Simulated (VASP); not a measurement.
# SnBr2: band edges, masses and strain, part 4 of 11

The runs below take SnBr2 at its given cell and follow the band edges through several levels. The start is a computed cell from the Materials Project.

VASP 6.6.1, plane waves and PAW; the level of theory is named at each step.

So far, least gap on mesh and path (eV): step 3 (bands on a dense mesh, PBEsol) 1.75; step 5 (bands with spin-orbit coupling, PBEsol, spin-orbit coupling) 1.70.

### Step 7. Dielectric tensor, Born charges and zone-centre modes

This step: PBEsol; plane waves and PAW (Sn_d, Br) (VASP 6.6.1).

Perturbation theory gives the screening, the Born charges and the zone-centre modes; it wants a tight threshold.

INCAR

```
SYSTEM = SnBr2
PREC = Accurate
ENCUT = 400
EDIFF = 1E-08
NELM = 100
ISMEAR = 0
SIGMA = 0.02
LREAL = .FALSE.
ALGO = Normal
GGA = PS
NBANDS = 20
LORBIT = 11
LWAVE = .FALSE.
LCHARG = .FALSE.
KPAR = 4
IBRION = 8
LEPSILON = .TRUE.
```

POSCAR

```
SnBr2
1.0
    4.3298098040      0.0000000000      0.0000000000
   -2.1649049020      3.7497252830      0.0000000000
    0.0000000000      0.0000000000      6.5599050000
Sn Br
1 2
Direct
    0.0000000000      0.0000000000      0.5000000000
    0.6666666670      0.3333333330      0.2505099440
    0.3333333330      0.6666666670      0.7494900560
```

KPOINTS

```
Automatic mesh
0
Gamma
10 10 6
0 0 0
```

The projector-augmented-wave data sets are Sn_d and Br (PBE family, release 64).

Run with:

```
$ mpirun -np 4 vasp_std
```

Log:

```text
[... set-up lines as in an earlier step ...]
 entering main loop
       N       E                     dE             d eps       ncg     rms          rms(c)
DAV:   1     0.215536683297E+03    0.21554E+03   -0.11539E+04  2888   0.124E+03
DAV:   2     0.154185441932E+02   -0.20012E+03   -0.19237E+03  3340   0.312E+02
DAV:   3    -0.956518491112E+01   -0.24984E+02   -0.24593E+02  3484   0.114E+02
DAV:   4    -0.103971762763E+02   -0.83199E+00   -0.83030E+00  3340   0.243E+01
DAV:   5    -0.104166678191E+02   -0.19492E-01   -0.19488E-01  3608   0.379E+00    0.469E+00
DAV:   6    -0.101532514424E+02    0.26342E+00   -0.65649E-01  3852   0.502E+00    0.264E+00
DAV:   7    -0.101442385247E+02    0.90129E-02   -0.17880E-01  3656   0.207E+00    0.101E+00
DAV:   8    -0.101456124701E+02   -0.13739E-02   -0.21541E-02  3448   0.121E+00    0.137E-01
DAV:   9    -0.101456746026E+02   -0.62133E-04   -0.21413E-03  3304   0.327E-01    0.816E-02
DAV:  10    -0.101458158857E+02   -0.14128E-03   -0.27041E-04  3156   0.906E-02    0.369E-02
DAV:  11    -0.101458547901E+02   -0.38904E-04   -0.73332E-05  3300   0.571E-02    0.608E-03
DAV:  12    -0.101458561858E+02   -0.13957E-05   -0.89135E-06  3492   0.190E-02    0.343E-03
DAV:  13    -0.101458565466E+02   -0.36080E-06   -0.72553E-07  3592   0.471E-03    0.158E-03
DAV:  14    -0.101458567866E+02   -0.23997E-06   -0.49767E-07  3084   0.484E-03    0.580E-04
DAV:  15    -0.101458567972E+02   -0.10664E-07   -0.48818E-08  3444   0.165E-03    0.262E-04
DAV:  16    -0.101458568062E+02   -0.90172E-08   -0.62182E-09  2236   0.588E-04
   1 F= -.10145857E+02 E0= -.10145857E+02  d E =-.165179E-35
 Linear response reoptimize wavefunctions to high precision
DAV:   1    -0.101458568133E+02   -0.70281E-08   -0.91622E-10  2388   0.224E-04
DAV:   2    -0.101458568132E+02    0.31378E-10   -0.91479E-11  1728   0.769E-05
 Linear response G [H, r] |phi>, progress :
  Direction:   1
       N       E                     dE             d eps       ncg     rms
RMM:   1    -0.807164554216E+02   -0.80716E+02    0.55984E+02  3924   0.228E+02
RMM:   2    -0.993109105810E+02   -0.18594E+02   -0.58986E+01  5466   0.414E+01
RMM:   3    -0.997122105283E+02   -0.40130E+00   -0.22461E+00  5501   0.103E+01
RMM:   4    -0.997583880164E+02   -0.46177E-01   -0.14113E-01  6007   0.259E+00
RMM:   5    -0.997612550772E+02   -0.28671E-02   -0.27405E-02  6269   0.848E-01
RMM:   6    -0.997613849675E+02   -0.12989E-03   -0.28556E-03  6344   0.303E-01
RMM:   7    -0.997614687287E+02   -0.83761E-04   -0.51429E-04  6509   0.117E-01
RMM:   8    -0.997614784720E+02   -0.97433E-05   -0.26907E-04  6551   0.532E-02
RMM:   9    -0.997614824197E+02   -0.39478E-05   -0.28994E-05  6533   0.259E-02
RMM:  10    -0.997614849168E+02   -0.24970E-05    0.29997E-04  6283   0.144E-02
RMM:  11    -0.997614851934E+02   -0.27662E-06    0.38160E-05  6028   0.928E-03
RMM:  12    -0.997614856739E+02   -0.48054E-06    0.31856E-06  5383   0.552E-03
RMM:  13    -0.997614857218E+02   -0.47897E-07    0.12139E-05  4797   0.397E-03
RMM:  14    -0.997614856780E+02    0.43801E-07   -0.12012E-05  4542   0.315E-03
RMM:  15    -0.997614857777E+02   -0.99636E-07    0.10841E-05  4388   0.288E-03
RMM:  16    -0.997614859919E+02   -0.21420E-06    0.12740E-06  4352   0.273E-03
RMM:  17    -0.997614858746E+02    0.11724E-06   -0.35626E-06  4326   0.267E-03
RMM:  18    -0.997614863382E+02   -0.46355E-06   -0.10394E-05  4300   0.262E-03
RMM:  19    -0.997614858620E+02    0.47619E-06    0.26822E-05  4214   0.258E-03
 Linear response G [H, r] |phi>, progress :
  Direction:   2
       N       E                     dE             d eps       ncg     rms
RMM:   1    -0.795268132995E+02   -0.79527E+02    0.56917E+02  3926   0.227E+02
RMM:   2    -0.968104494022E+02   -0.17284E+02   -0.57062E+01  5436   0.410E+01
RMM:   3    -0.971354742008E+02   -0.32502E+00   -0.24720E+00  5502   0.101E+01
RMM:   4    -0.971491866522E+02   -0.13712E-01   -0.12262E-01  6071   0.257E+00
RMM:   5    -0.971519522516E+02   -0.27656E-02   -0.28690E-02  6231   0.840E-01
RMM:   6    -0.971516732617E+02    0.27899E-03   -0.32888E-03  6314   0.312E-01
RMM:   7    -0.971517423128E+02   -0.69051E-04   -0.75582E-04  6447   0.121E-01
RMM:   8    -0.971517464010E+02   -0.40882E-05   -0.34109E-04  6521   0.558E-02
RMM:   9    -0.971517418470E+02    0.45540E-05   -0.84988E-05  6546   0.267E-02
RMM:  10    -0.971517395193E+02    0.23277E-05    0.51174E-05  6328   0.152E-02
RMM:  11    -0.971517386610E+02    0.85823E-06    0.15557E-04  6076   0.930E-03
RMM:  12    -0.971517386659E+02   -0.48862E-08    0.60675E-05  5475   0.551E-03
RMM:  13    -0.971517388210E+02   -0.15508E-06    0.36087E-05  4854   0.311E-03
RMM:  14    -0.971517393965E+02   -0.57553E-06    0.53284E-06  4665   0.230E-03
RMM:  15    -0.971517390913E+02    0.30523E-06    0.64923E-06  4461   0.196E-03
RMM:  16    -0.971517393510E+02   -0.25969E-06   -0.75921E-06  4371   0.179E-03
RMM:  17    -0.971517393001E+02    0.50939E-07   -0.92483E-08  4322   0.173E-03
RMM:  18    -0.971517393515E+02   -0.51441E-07   -0.12641E-05  4215   0.167E-03
RMM:  19    -0.971517393553E+02   -0.37725E-08   -0.60335E-06  4137   0.164E-03
 Linear response G [H, r] |phi>, progress :
  Direction:   3
       N       E                     dE             d eps       ncg     rms
RMM:   1    -0.820661742174E+02   -0.82066E+02    0.54175E+02  3943   0.226E+02
RMM:   2    -0.980324582088E+02   -0.15966E+02   -0.52630E+01  5395   0.407E+01
RMM:   3    -0.984008597333E+02   -0.36840E+00   -0.24070E+00  5546   0.104E+01
RMM:   4    -0.984206893536E+02   -0.19830E-01   -0.12410E-01  6009   0.279E+00
RMM:   5    -0.984247817482E+02   -0.40924E-02   -0.28248E-02  6245   0.926E-01
RMM:   6    -0.984249575390E+02   -0.17579E-03   -0.29813E-03  6177   0.342E-01
RMM:   7    -0.984251002214E+02   -0.14268E-03   -0.61570E-04  6376   0.129E-01
RMM:   8    -0.984251050351E+02   -0.48137E-05   -0.37746E-05  6283   0.592E-02
RMM:   9    -0.984251108586E+02   -0.58235E-05   -0.12179E-05  6281   0.261E-02
RMM:  10    -0.984251111805E+02   -0.32188E-06    0.18075E-04  5911   0.139E-02
RMM:  11    -0.984251116757E+02   -0.49515E-06    0.88064E-05  5830   0.766E-03
RMM:  12    -0.984251116893E+02   -0.13622E-07    0.45255E-05  5071   0.450E-03
RMM:  13    -0.984251116899E+02   -0.64280E-09    0.67638E-06  4627   0.203E-03
RMM:  14    -0.984251117184E+02   -0.28453E-07    0.10781E-05  4340   0.133E-03
RMM:  15    -0.984251117008E+02    0.17609E-07   -0.15508E-06  4112   0.968E-04
RMM:  16    -0.984251118002E+02   -0.99400E-07    0.10813E-05  4034   0.837E-04
RMM:  17    -0.984251116339E+02    0.16629E-06    0.85271E-08  4055   0.756E-04
[...]
dielectric tensor                  component  2 :    -0.376     5.693     0.000
 Linear response to external field, progress :
  Direction:   3
       N       E                     dE             d eps       ncg     rms          rms(c)
RMM:   1    -0.107980777212E+01   -0.10798E+01   -0.36487E+00  4679   0.763E+00
RMM:   2    -0.135279246143E+01   -0.27298E+00   -0.94958E-02  5547   0.169E+00    0.285E+00
RMM:   3    -0.847532074506E+00    0.50526E+00   -0.40366E-01  5119   0.283E+00    0.120E+00
RMM:   4    -0.832998414378E+00    0.14534E-01   -0.45877E-02  5526   0.989E-01    0.698E-01
RMM:   5    -0.853948219067E+00   -0.20950E-01   -0.17955E-02  5446   0.612E-01    0.150E-01
RMM:   6    -0.861665344353E+00   -0.77171E-02   -0.10099E-03  5563   0.162E-01    0.854E-02
RMM:   7    -0.867809094743E+00   -0.61438E-02   -0.56463E-04  5228   0.132E-01    0.260E-02
RMM:   8    -0.868313448825E+00   -0.50435E-03   -0.48956E-05  5443   0.376E-02    0.118E-02
RMM:   9    -0.868331746111E+00   -0.18297E-04   -0.18601E-06  5353   0.134E-02    0.258E-03
RMM:  10    -0.868331300255E+00    0.44586E-06   -0.20649E-05  5457   0.552E-03    0.151E-03
RMM:  11    -0.868306859871E+00    0.24440E-04    0.30969E-06  5240   0.220E-03    0.415E-04
RMM:  12    -0.868304391416E+00    0.24685E-05   -0.14133E-05  5436   0.894E-04    0.133E-04
RMM:  13    -0.868298564649E+00    0.58268E-05    0.17358E-08  5131   0.382E-04    0.765E-05
RMM:  14    -0.868297811406E+00    0.75324E-06   -0.45857E-06  4435   0.175E-04    0.176E-05
RMM:  15    -0.868297096974E+00    0.71443E-06    0.18582E-06  3995   0.107E-04    0.191E-05
RMM:  16    -0.868297269604E+00   -0.17263E-06   -0.17679E-06  1990   0.658E-05    0.845E-06
 change of polarisation eV/A/(eV/A) component  3 :     0.102    -0.085     1.569
 dielectric tensor                  component  3 :     0.174    -0.144     3.666
 Linear response DOF=           4
 Linear response progress:
  Degree of freedom:   1/  4
       N       E                     dE             d eps       ncg     rms          rms(c)
RMM:   1    -0.215878522540E+00   -0.21588E+00    0.15880E-01  8562   0.905E+00
RMM:   2    -0.219665111333E+00   -0.37866E-02   -0.13907E-02 12414   0.751E-01    0.650E-02
RMM:   3    -0.219355452681E+00    0.30966E-03   -0.10359E-03 13204   0.206E-01    0.318E-02
RMM:   4    -0.219016184131E+00    0.33927E-03   -0.10304E-04 13357   0.678E-02    0.105E-02
RMM:   5    -0.218980967740E+00    0.35216E-04   -0.11135E-05 14013   0.216E-02    0.516E-03
RMM:   6    -0.218987589929E+00   -0.66222E-05   -0.21037E-06 13116   0.823E-03    0.146E-03
RMM:   7    -0.218991915956E+00   -0.43260E-05   -0.14150E-07 14540   0.306E-03    0.735E-04
RMM:   8    -0.218992157261E+00   -0.24130E-06   -0.23784E-07 13367   0.148E-03    0.104E-04
RMM:   9    -0.218992205657E+00   -0.48396E-07   -0.96003E-09 14897   0.615E-04    0.325E-05
RMM:  10    -0.218992753569E+00   -0.54791E-06   -0.85091E-08 14075   0.294E-04    0.250E-05
RMM:  11    -0.218992630140E+00    0.12343E-06   -0.95196E-09 14378   0.155E-04    0.122E-05
RMM:  12    -0.218992660736E+00   -0.30596E-07   -0.24248E-08 14041   0.815E-05    0.160E-06
RMM:  13    -0.218992662824E+00   -0.20874E-08   -0.10830E-08 14904   0.465E-05    0.111E-06
 first order change of Fermi-energy   0.10365E-04
 force on displaced ion       1 direction 1 :  -0.917   0.000   0.000
 Born effective charge ion    1 direction 1 :   4.280   0.000   0.000
 Linear response progress:
  Degree of freedom:   2/  4
       N       E                     dE             d eps       ncg     rms          rms(c)
RMM:   1    -0.224910351417E+00   -0.22491E+00    0.22189E-01  3639   0.967E+00
RMM:   2    -0.228693214005E+00   -0.37829E-02   -0.15265E-02  5239   0.772E-01    0.118E-01
RMM:   3    -0.228211001203E+00    0.48221E-03   -0.12909E-03  5670   0.219E-01    0.905E-02
RMM:   4    -0.228081151698E+00    0.12985E-03   -0.10168E-04  5620   0.652E-02    0.473E-02
RMM:   5    -0.228132818326E+00   -0.51667E-04   -0.36504E-05  5366   0.345E-02    0.864E-03
RMM:   6    -0.228194769134E+00   -0.61951E-04   -0.48708E-06  5547   0.123E-02    0.503E-03
RMM:   7    -0.228239339398E+00   -0.44570E-04   -0.77173E-07  5316   0.541E-03    0.624E-04
RMM:   8    -0.228236084259E+00    0.32551E-05   -0.95009E-07  5867   0.179E-03    0.237E-04
RMM:   9    -0.228235752423E+00    0.33184E-06   -0.25916E-07  5551   0.904E-04    0.131E-04
RMM:  10    -0.228236168761E+00   -0.41634E-06   -0.40209E-07  6061   0.275E-04    0.686E-05
RMM:  11    -0.228236950815E+00   -0.78205E-06   -0.24913E-07  5549   0.184E-04    0.220E-05
RMM:  12    -0.228236708143E+00    0.24267E-06   -0.85219E-08  5963   0.639E-05    0.512E-06
RMM:  13    -0.228236684478E+00    0.23665E-07   -0.19249E-08  5806   0.306E-05    0.365E-06
RMM:  14    -0.228236674918E+00    0.95592E-08   -0.51529E-09  6173   0.161E-05    0.929E-07
 first order change of Fermi-energy   0.30823E-04
 force on displaced ion       1 direction 3 :  -0.000  -0.000  -5.338
 Born effective charge ion    1 direction 3 :   0.000  -0.000   1.471
 Linear response progress:
  Degree of freedom:   3/  4
       N       E                     dE             d eps       ncg     rms          rms(c)
RMM:   1    -0.140027129014E+00   -0.14003E+00    0.98124E-02 27752   0.166E+00
RMM:   2    -0.140295248052E+00   -0.26812E-03   -0.11301E-03 20683   0.263E-01    0.516E-02
RMM:   3    -0.140552279556E+00   -0.25703E-03   -0.13010E-04 22667   0.934E-02    0.268E-02
RMM:   4    -0.140827398218E+00   -0.27512E-03   -0.86713E-05 23893   0.580E-02    0.599E-03
RMM:   5    -0.140823202839E+00    0.41954E-05   -0.10399E-05 24847   0.204E-02    0.269E-03
RMM:   6    -0.140813841503E+00    0.93613E-05   -0.15911E-07 24327   0.207E-03    0.108E-03
RMM:   7    -0.140816077587E+00   -0.22361E-05   -0.12030E-06 23625   0.102E-03    0.380E-04
RMM:   8    -0.140814511139E+00    0.15664E-05    0.24607E-06 24595   0.438E-04    0.349E-05
RMM:   9    -0.140814515432E+00   -0.42928E-08    0.81370E-07 25510   0.180E-04    0.206E-05
RMM:  10    -0.140814483003E+00    0.32429E-07   -0.11278E-07 25814   0.805E-05    0.535E-06
RMM:  11    -0.140814507097E+00   -0.24095E-07    0.14386E-07 23932   0.476E-05    0.310E-06
RMM:  12    -0.140814518190E+00   -0.11093E-07    0.78976E-09 24205   0.178E-05    0.853E-07
RMM:  13    -0.140814515916E+00    0.22743E-08   -0.18720E-10 17462   0.128E-05    0.298E-07
 first order change of Fermi-energy  -0.20512E-04
 force on displaced ion       2 direction 1 :  -1.565  -0.000  -0.000
 Born effective charge ion    2 direction 1 :  -2.140  -0.000  -0.000
 Linear response progress:
  Degree of freedom:   4/  4
       N       E                     dE             d eps       ncg     rms          rms(c)
RMM:   1    -0.156064127071E+00   -0.15606E+00    0.89940E-02  6510   0.166E+00
RMM:   2    -0.156088617132E+00   -0.24490E-04   -0.88685E-04  5061   0.255E-01    0.863E-02
RMM:   3    -0.156158723086E+00   -0.70106E-04   -0.20675E-04  5024   0.109E-01    0.506E-02
RMM:   4    -0.156243380077E+00   -0.84657E-04   -0.78636E-05  5673   0.527E-02    0.228E-02
RMM:   5    -0.156267764626E+00   -0.24385E-04   -0.16417E-05  5524   0.249E-02    0.436E-03
RMM:   6    -0.156252685805E+00    0.15079E-04   -0.76046E-07  5624   0.463E-03    0.215E-03
RMM:   7    -0.156243343145E+00    0.93427E-05   -0.31976E-07  5398   0.276E-03    0.556E-04
RMM:   8    -0.156244973056E+00   -0.16299E-05   -0.51370E-08  5549   0.680E-04    0.327E-04
RMM:   9    -0.156245420840E+00   -0.44778E-06   -0.69800E-09  5314   0.466E-04    0.805E-05
RMM:  10    -0.156245576984E+00   -0.15614E-06   -0.55082E-08  5747   0.134E-04    0.373E-05
RMM:  11    -0.156245472840E+00    0.10414E-06   -0.88057E-08  5496   0.843E-05    0.108E-05
RMM:  12    -0.156245518420E+00   -0.45580E-07   -0.83099E-08  5799   0.354E-05    0.474E-06
RMM:  13    -0.156245522775E+00   -0.43546E-08    0.17670E-08  5157   0.216E-05    0.167E-06
 first order change of Fermi-energy   0.88263E+01
 force on displaced ion       2 direction 3 :   0.000  -0.000  -3.283
 Born effective charge ion    2 direction 3 :   0.000  -0.000  -0.736
 Born effective charges drift removed
 Linear response finished
```

Run time: 5.2 min. Hardware: 4 MPI ranks of Intel Xeon 6975P-C (Granite Rapids), shared host; peak memory 4 GiB.

(Continued in part 5 of 11.)

[Lines on the potential files, build, host, timing and source positions are cut from VASP's logs without a mark.]

[Logs are printed without paths, hosts, clocks, repeated set-up lines and the standing remarks that a program may print on its own settings, such as how far it seeks lower states.]

[Hosts, paths, dates, database ids (printed as entryN), source tags and the programs' standing remarks are cut or masked in the printed files.]

[In band tables of VASP the shares of atoms and orbitals are scaled to a sum of 1 inside the atoms' spheres.]
